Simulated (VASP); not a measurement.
# GeRu2C with LDA: from relaxation to properties, part 2 of 2

What structure does GeRu2C take at this level, and what are its properties? The cell is invented: it takes the structure of COD entry 1539492, ZrC (space group 225 there), with some of its atoms replaced by other elements, volume scaled by an estimate. It may not be a known or stable phase.

VASP 6.6.1, plane waves and PAW; the level of theory is named at each step.

So far. Step 5 (Band structure (LDA)): There is no gap at this level. Step 6 (Density of states (LDA)): The finer mesh and the other smearing move the Fermi level by -0.00 eV from the 8×8×8 run, a small shift, which tests the Fermi level alone. Of the states within 0.3 eV of the Fermi level, the largest shares in the PAW spheres are Ru d 76 %. The rest lies in smaller channels or between the spheres.

## 7. Core-level energies (LDA)

Core levels shift with the potential at each site, so they tell like atoms on unlike sites apart.

The input, INCAR:

```
SYSTEM = GeRu2C
PREC = Accurate
ENCUT = 520
EDIFF = 1E-06
NELM = 100
ISMEAR = 0
SIGMA = 0.05
LREAL = .FALSE.
ALGO = Normal
GGA = CA
NBANDS = 29
LORBIT = 11
LWAVE = .FALSE.
LCHARG = .FALSE.
KPAR = 2
ICORELEVEL = 1
```

The input, POSCAR:

```
GeRu2C
1.0
    1.4601751065      0.8430326957      6.3939829417
   -1.4601751065      0.8430326957      6.3939829417
    0.0000000000     -1.6860653913      6.3939829417
Ru Ge C
2 1 1
Direct
    0.7701896776      0.7701896776      0.7701896776
    0.2298103224      0.2298103224      0.2298103224
    0.0000000000      0.0000000000      0.0000000000
    0.5000000000      0.5000000000      0.5000000000
```

The input, KPOINTS:

```
Automatic mesh
0
Gamma
8 8 8
0 0 0
```

The projector-augmented-wave data sets are Ru_pv, Ge_d and C (LDA family, release 64).

On the command line:

```sh
mpirun -np 2 vasp_std
```

It took 2.3 min on 2 MPI ranks of Intel Xeon Platinum 8259CL at 2.50GHz (Skylake/Cascade Lake), shared host; peak memory 0.67 GiB.

These are scalar-relativistic Kohn-Sham levels of the ground state, with no core hole, so they are not binding energies.

Numbers from this step:

- SCF cycles: 14
- bands: 29
- irreducible k-points: 65
- free energy (TOTEN): -36.00 eV
- Fermi energy: 11.69 eV
- pressure: -0.02005 GPa

Kohn-Sham core levels. Core levels, by row:

| atom | shell | level below the Fermi level (eV) |
| --- | --- | --- |
| Ru1 | 1s | 21810 |
| Ru1 | 2s | 3137 |
| Ru1 | 2p | 2814 |
| Ru1 | 3s | 549.2 |
| Ru1 | 3p | 442.6 |
| Ru1 | 3d | 270 |
| Ru1 | 4s | 72.59 |
| Ru2 | 1s | 21810 |
| Ru2 | 2s | 3137 |
| Ru2 | 2p | 2814 |
| Ru2 | 3s | 549.2 |
| Ru2 | 3p | 442.6 |
| Ru2 | 3d | 270 |
| Ru2 | 4s | 72.59 |
| Ge3 | 1s | 10900 |
| Ge3 | 2s | 1361 |
| Ge3 | 2p | 1191 |
| Ge3 | 3s | 162.6 |
| Ge3 | 3p | 110.5 |
| C4 | 1s | 264.2 |

Atoms of one element give levels within 0.1 eV of each other.

## 8. Band structure (TB-mBJ)

This step: TB-mBJ; plane waves and PAW (Ru_pv, Ge_d, C); invented cell (VASP 6.6.1).

Levels along the symmetry lines show where the bands peak and cross; KPOINTS_OPT computes them in the converged potential. TB-mBJ is a local potential fitted to gaps: it costs far less than a hybrid but gives no energy.

The input, INCAR:

```
SYSTEM = GeRu2C
PREC = Accurate
ENCUT = 520
EDIFF = 1E-06
NELM = 150
ISMEAR = 0
SIGMA = 0.05
LREAL = .FALSE.
ALGO = Normal
METAGGA = MBJ
LASPH = .TRUE.
NBANDS = 37
LORBIT = 11
LWAVE = .FALSE.
LCHARG = .FALSE.
KPAR = 2
```

POSCAR is that of step 7.

KPOINTS is that of step 7.

The input, KPOINTS_OPT:

```
Line mode
16
Line-mode
Reciprocal
  0.00000000   0.00000000   0.00000000 GAMMA
  0.50000000   0.00000000   0.00000000 L

  0.50000000   0.00000000   0.00000000 L
  0.50000000   0.17825590  -0.17825590 B1

  0.82174410   0.50000000   0.17825590 B
  0.50000000   0.50000000   0.50000000 Z

  0.50000000   0.50000000   0.50000000 Z
  0.00000000   0.00000000   0.00000000 GAMMA

  0.00000000   0.00000000   0.00000000 GAMMA
  0.33912795   0.00000000  -0.33912795 X

  0.66087205   0.33912795   0.00000000 Q
  0.50000000   0.50000000   0.00000000 F

  0.50000000   0.50000000   0.00000000 F
  0.66087205   0.66087205   0.17825590 P1

  0.66087205   0.66087205   0.17825590 P1
  0.50000000   0.50000000   0.50000000 Z

  0.50000000   0.00000000   0.00000000 L
  0.82174410   0.33912795   0.33912795 P
```

On the command line:

```sh
mpirun -np 2 vasp_std
```

Run time: 19 min. Hardware: 2 MPI ranks; peak memory 1 GiB.

This functional is a potential without an energy, so its energies, forces and stress mean nothing and are not read. The PAW data sets were made with LDA, a small mismatch for this functional.

Numbers from this step:

* SCF cycles: 51
* bands: 37
* Fermi energy: 12.09 eV

Electronic bands along the path, in eV, zero at the Fermi level; # counts the bands kept:

```csv
point,#8,#9,#10,#11,#12,#13,#14,#15
Γ,-2.66,-1.65,-1.65,-0.96,-0.96,1.51,3.14,3.19
0.53 of the way,-1.92,-1.82,-1.10,-0.79,-0.67,2.30,2.79,3.16
L,-1.65,-0.86,0.04,0.33,0.38,1.25,2.12,3.14
0.47 of the way,-2.68,-1.06,-0.01,0.10,1.07,1.18,2.75,2.85
B1,-1.95,-1.67,-1.26,0.42,0.53,0.94,2.73,2.80
jump to B,-1.95,-1.67,-1.26,0.42,0.53,0.94,2.73,2.80
0.47 of the way,-2.04,-1.71,-1.30,-0.92,1.43,1.83,2.61,2.68
Z,-2.69,-1.75,-1.75,-1.01,-1.01,1.34,3.17,3.18
0.47 of the way,-2.67,-1.71,-1.71,-0.99,-0.99,1.41,3.16,3.18
Γ,-2.66,-1.65,-1.65,-0.96,-0.96,1.51,3.14,3.19
0.47 of the way,-3.10,-1.61,-1.01,-0.78,-0.23,2.74,2.94,3.22
X,-2.00,-1.60,-1.24,0.45,0.54,0.92,2.49,2.95
jump to Q,-2.00,-1.60,-1.24,0.45,0.54,0.92,2.49,2.95
0.47 of the way,-1.91,-1.58,-0.78,0.18,0.97,1.20,2.32,2.57
F,-1.31,-1.04,-0.24,-0.04,0.39,1.73,2.04,2.11
0.53 of the way,-1.22,-1.09,-0.25,-0.04,0.38,1.70,2.08,2.21
P1,-1.20,-1.05,-0.25,-0.03,0.37,1.64,2.17,2.42
0.53 of the way,-2.23,-1.90,-1.57,-0.76,-0.07,2.07,2.86,3.19
Z,-2.69,-1.75,-1.75,-1.01,-1.01,1.34,3.17,3.18
jump to L,-1.65,-0.86,0.04,0.33,0.38,1.25,2.12,3.14
0.53 of the way,-1.49,-0.84,-0.04,0.02,0.38,1.49,2.14,3.10
P,-1.20,-1.05,-0.25,-0.03,0.37,1.64,2.17,2.42
```

Of the projections kept (Ru, Ge, C), the largest for each band there; the rest of the weight can lie on other orbitals:

```
point       #8       #9      #10      #11      #12      #13      #14      #15
    Γ  Ru 1.00  Ru 0.99  Ru 0.99  Ru 0.98  Ru 0.98  Ru 0.55  Ru 1.00  Ru 1.00
    L  Ru 0.91  Ru 0.86  Ru 0.98  Ru 0.72  Ru 1.00  Ru 0.92  Ru 0.80  Ru 1.00
   B1  Ru 0.87  Ru 0.90  Ru 0.84  Ru 0.82  Ru 0.80  Ru 0.86  Ru 0.90  Ru 0.89
    B  Ru 0.87  Ru 0.90  Ru 0.84  Ru 0.82  Ru 0.80  Ru 0.86  Ru 0.90  Ru 0.89
    Z  Ru 0.99  Ru 0.98  Ru 0.98  Ru 0.97  Ru 0.97  Ru 0.69  Ru 1.00  Ru 1.00
    Γ  Ru 1.00  Ru 0.99  Ru 0.99  Ru 0.98  Ru 0.98  Ru 0.55  Ru 1.00  Ru 1.00
```

There is no gap at this level.

## 9. Field gradients at the nuclei (LDA)

This step: LDA; plane waves and PAW (Ru_pv, Ge_d, C); invented cell (VASP 6.6.1).

Field gradients probe how far the charge around each nucleus departs from cubic symmetry; LASPH keeps the non-spherical terms inside the spheres.

The input, INCAR:

```
SYSTEM = GeRu2C
PREC = Accurate
ENCUT = 520
EDIFF = 1E-07
NELM = 100
ISMEAR = 0
SIGMA = 0.05
LREAL = .FALSE.
ALGO = Normal
GGA = CA
NBANDS = 29
LORBIT = 11
LWAVE = .FALSE.
LCHARG = .FALSE.
KPAR = 2
LEFG = .TRUE.
LASPH = .TRUE.
```

POSCAR is that of step 8.

KPOINTS is that of step 8.

On the command line:

```sh
mpirun -np 2 vasp_std
```

It took 3 min on 2 MPI ranks; peak memory 0.66 GiB; 6.1 min of CPU time.

Numbers from this step:

- SCF cycles: 15
- bands: 29
- Fermi energy: 11.69 eV
- pressure: -0.03401 GPa

Electric field gradients, by row:

| atom | Vxx (V/Å²) | Vyy (V/Å²) | Vzz (V/Å²) | asymmetry |
| --- | --- | --- | --- | --- |
| Ru1 | 1.991 | 1.981 | -3.971 | 0.002 |
| Ru2 | 1.991 | 1.981 | -3.971 | 0.002 |
| Ge3 | 82.72 | 82.72 | -165.4 | 0 |
| C4 | 0.151 | 0.151 | -0.302 | 0 |

The largest gradient, -165.45 V/Å², sits on Ge3; times the quadrupole moment of a nucleus that has one, it gives the coupling that NMR and NQR see.

## 10. Volume scan with LDA, volume scale 0.94

An equation of state needs energies on both sides of the minimum, all on one mesh and cutoff.

Edit INCAR of step 9 so:

```diff
@@ -3,3 +3,3 @@
 ENCUT = 520
-EDIFF = 1E-07
+EDIFF = 1E-06
 NELM = 100
@@ -15,3 +15,2 @@
 KPAR = 2
-LEFG = .TRUE.
-LASPH = .TRUE.
+ISIF = 2
```

The input, POSCAR:

```
GeRu2C
1.0
    1.4303672506      0.8258231179      6.2634568691
   -1.4303672506      0.8258231179      6.2634568691
    0.0000000000     -1.6516462357      6.2634568691
Ru Ge C
2 1 1
Direct
    0.7701896776      0.7701896776      0.7701896776
    0.2298103224      0.2298103224      0.2298103224
    0.0000000000      0.0000000000      0.0000000000
    0.5000000000      0.5000000000      0.5000000000
```

KPOINTS is that of step 9.

On the command line:

```sh
mpirun -np 2 vasp_std
```

Elapsed: 2.4 min, on 2 MPI ranks; peak memory 0.61 GiB; 4.7 min of CPU time.

The scan keeps the cell's shape and the fractional positions fixed.

Numbers from this step:

```yaml
scf_cycles: 14
free_energy_toten: -35.83 eV
energy_at_zero_smearing: -35.83 eV
fermi_energy: 12.76 eV
pressure: 20.70 GPa
```

Force by atom:

| atom | x (eV/Å) | y (eV/Å) | z (eV/Å) | size |
| --- | --- | --- | --- | --- |
| Ru1 | 0.000 | 0.000 | -0.675 | 0.675 |
| Ru2 | 0.000 | 0.000 | 0.675 | 0.675 |
| Ge3 | 0.000 | 0.000 | 0.000 | 0.000 |
| C4 | 0.000 | 0.000 | 0.000 | 0.000 |

The pressure here is 20.70 GPa.

## 11. Volume scan with LDA, volume scale 0.96

INCAR is that of step 10.

The input, POSCAR:

```
GeRu2C
1.0
    1.4404405913      0.8316389653      6.3075671736
   -1.4404405913      0.8316389653      6.3075671736
    0.0000000000     -1.6632779305      6.3075671736
Ru Ge C
2 1 1
Direct
    0.7701896776      0.7701896776      0.7701896776
    0.2298103224      0.2298103224      0.2298103224
    0.0000000000      0.0000000000      0.0000000000
    0.5000000000      0.5000000000      0.5000000000
```

KPOINTS is that of step 10.

On the command line:

```sh
mpirun -np 2 vasp_std
```

Wall time 3 min (2 MPI ranks); peak memory 0.65 GiB; 5.9 min of CPU time.

Numbers from this step:

- free energy (TOTEN): -35.93 eV
- energy at zero smearing: -35.93 eV
- Fermi energy: 12.39 eV
- pressure: 13.01 GPa

Force by atom:

```csv
atom,x (eV/Å),y (eV/Å),z (eV/Å),size
Ru1,0.000,0.000,-0.431,0.431
Ru2,0.000,0.000,0.431,0.431
Ge3,0.000,0.000,0.000,0.000
C4,0.000,0.000,0.000,0.000
```

The pressure falls from 20.70 to 13.01 GPa.

The run ends at a pressure of 13.01 GPa, with forces up to 0.43 eV/Å.

## 12. Volume scan with LDA, volume scale 0.98

INCAR is that of step 11.

The input, POSCAR:

```
GeRu2C
1.0
    1.4503749783      0.8373745877      6.3510690115
   -1.4503749783      0.8373745877      6.3510690115
    0.0000000000     -1.6747491752      6.3510690115
Ru Ge C
2 1 1
Direct
    0.7701896776      0.7701896776      0.7701896776
    0.2298103224      0.2298103224      0.2298103224
    0.0000000000      0.0000000000      0.0000000000
    0.5000000000      0.5000000000      0.5000000000
```

KPOINTS is that of step 11.

On the command line:

```sh
mpirun -np 2 vasp_std
```

It took 2.9 min on 2 MPI ranks; peak memory 0.66 GiB; 5.7 min of CPU time.

The pressure falls from 13.01 to 6.13 GPa.

The run ends at a pressure of 6.13 GPa, with forces up to 0.21 eV/Å.

## 13. Volume scan with LDA, volume scale 1

INCAR is that of step 12.

The input, POSCAR:

```
GeRu2C
1.0
    1.4601751065      0.8430326957      6.3939829417
   -1.4601751065      0.8430326957      6.3939829417
    0.0000000000     -1.6860653913      6.3939829417
Ru Ge C
2 1 1
Direct
    0.7701896776      0.7701896776      0.7701896776
    0.2298103224      0.2298103224      0.2298103224
    0.0000000000      0.0000000000      0.0000000000
    0.5000000000      0.5000000000      0.5000000000
```

KPOINTS is that of step 12.

On the command line:

```sh
mpirun -np 2 vasp_std
```

Elapsed: 2.8 min, on 2 MPI ranks; peak memory 0.65 GiB.

The pressure falls from 6.13 to -0.02 GPa.

The run ends at a pressure of -0.02 GPa, with forces up to 0.0049 eV/Å.

## 14. Volume scan with LDA, volume scale 1.02

INCAR is that of step 13.

The input, POSCAR:

```
GeRu2C
1.0
    1.4698454221      0.8486158564      6.4363284337
   -1.4698454221      0.8486158564      6.4363284337
    0.0000000000     -1.6972317127      6.4363284337
Ru Ge C
2 1 1
Direct
    0.7701896776      0.7701896776      0.7701896776
    0.2298103224      0.2298103224      0.2298103224
    0.0000000000      0.0000000000      0.0000000000
    0.5000000000      0.5000000000      0.5000000000
```

KPOINTS is that of step 13.

On the command line:

```sh
mpirun -np 2 vasp_std
```

The job ended after 3 min (2 MPI ranks; peak memory 0.66 GiB).

The pressure falls from -0.02 to -5.51 GPa.

The run ends at a pressure of -5.51 GPa, with forces up to 0.20 eV/Å.

## 15. Volume scan with LDA, volume scale 1.04

INCAR is that of step 14.

The input, POSCAR:

```
GeRu2C
1.0
    1.4793901404      0.8541265034      6.4781239452
   -1.4793901404      0.8541265034      6.4781239452
    0.0000000000     -1.7082530067      6.4781239452
Ru Ge C
2 1 1
Direct
    0.7701896776      0.7701896776      0.7701896776
    0.2298103224      0.2298103224      0.2298103224
    0.0000000000      0.0000000000      0.0000000000
    0.5000000000      0.5000000000      0.5000000000
```

KPOINTS is that of step 14.

On the command line:

```sh
mpirun -np 2 vasp_std
```

Wall time 2.9 min (2 MPI ranks); peak memory 0.66 GiB.

The pressure falls from -5.51 to -10.40 GPa.

The run ends at a pressure of -10.40 GPa, with forces up to 0.38 eV/Å.

## 16. Volume scan with LDA, volume scale 1.06

A prediction first. A parabola through the 6 pressures of evenly scaled cells so far, P = -0.03 -291.4 t +703 t² GPa with t = ln(V/V₁) and V₁ the volume at scale 1, gives -14.63 GPa at t = +0.0583.

INCAR is that of step 15.

The input, POSCAR:

```
GeRu2C
1.0
    1.4888132616      0.8595669463      6.5193869937
   -1.4888132616      0.8595669463      6.5193869937
    0.0000000000     -1.7191338924      6.5193869937
Ru Ge C
2 1 1
Direct
    0.7701896776      0.7701896776      0.7701896776
    0.2298103224      0.2298103224      0.2298103224
    0.0000000000      0.0000000000      0.0000000000
    0.5000000000      0.5000000000      0.5000000000
```

KPOINTS is that of step 15.

On the command line:

```sh
mpirun -np 2 vasp_std
```

The job ended after 2.6 min (2 MPI ranks; peak memory 0.67 GiB).

The pressure falls from -10.40 to -14.76 GPa. The parabola predicted -14.63 GPa, +0.14 GPa off.

## 17. Side by side

Times are for 2 MPI ranks of Intel Xeon Platinum 8259CL at 2.50GHz (Skylake/Cascade Lake), shared host. Results by setting:

| no. | volume scale | energy above the lowest point (meV/atom) | pressure (GPa) | time | memory (GiB) |
| --- | --- | --- | --- | --- | --- |
| 1 | 0.94 | 43.67 | 20.70 | 2.4 min | 0.61 |
| 2 | 0.96 | 18.76 | 13.01 | 3 min | 0.65 |
| 3 | 0.98 | 4.58 | 6.126 | 2.9 min | 0.66 |
| 4 | 1 | 0 | -0.02005 | 2.8 min | 0.65 |
| 5 | 1.02 | 4 | -5.505 | 3 min | 0.66 |
| 6 | 1.04 | 15.65 | -10.40 | 2.9 min | 0.66 |
| 7 | 1.06 | 34.12 | -14.76 | 2.6 min | 0.67 |

## 18. Fit for LDA

This step: Birch-Murnaghan fit, LDA; plane waves and PAW; invented cell (VASP 6.6.1).

This step runs nothing: it gathers the runs above.

Numbers from this step:

```
pressure derivative of the bulk modulus : 4.652
r.m.s. error of the fit                 : 4.18e-6 eV/atom
minimum inside the sampled range        : yes
bulk modulus                            : 290.0 GPa
equilibrium volume of the fit           : 11.81 Å³/atom
```

The energy above the fitted minimum by volume:

```csv
volume (Å³/atom),energy above the fitted minimum (eV/atom)
11.098,0.0437
11.334,0.0188
11.570,0.00457
11.806,-3.8e-6
12.042,0.00399
12.278,0.0156
12.515,0.0341
```

The fitted volume lies +0.03 % from the relaxed one. The atoms bear forces along the scan, since they were held; freeing them would lower the modulus.

## 19. Summary of results

| Property | Result |
| --- | --- |
| relaxed volume | 11.81 Å³/atom |
| relaxed conventional cell a, b, c | 2.920, 2.920, 19.182 Å; angles 90.0, 90.0, 120.0° |
| space group after relaxing, within 0.02 Å | R-3m (No. 166) |
| band gap | none, a metal |
| DOS at the Fermi level | 3.06 states/eV/cell |
| shallowest level of the frozen cores | Ru1 4s, 72.6 eV deep |
| band gap (TB-mBJ) | none, a metal |
| largest field gradient Vzz | -165.45 V/Å² on Ge3 |
| bulk modulus from the fit | 290 GPa |
| volume from the fit | 11.8 Å³/atom |

In words: With LDA, GeRu2C relaxes to 11.81 Å³/atom in space group R-3m (held by the symmetry of the run), comes out as a metal and has a bulk modulus of 290 GPa at fixed shape and positions, an upper bound. Band structure (LDA): Of the bands kept, 3 cross the Fermi level on this path. Band structure (TB-mBJ): Of the bands kept, 3 cross the Fermi level on this path. The other levels ran on the cell relaxed with LDA, and without spin-orbit coupling unless named. Spin-orbit coupling is left out; it would split some degenerate bands. No search among competing phases was made. All values are for a static lattice at zero temperature.

[Lines on the potential files, build, host, timing and source positions are cut from VASP's logs without a mark.]

[Logs are printed without paths, hosts, clocks, repeated set-up lines and the standing remarks that a program may print on its own settings, such as how far it seeks lower states.]

[Hosts, paths, dates, database ids (printed as entryN), source tags and the programs' standing remarks are cut or masked in the printed files.]

[A measured line is paired with the nearest computed mode of its activity, which favours agreement.]

[In band tables of VASP the shares of atoms and orbitals are scaled to a sum of 1 inside the atoms' spheres.]
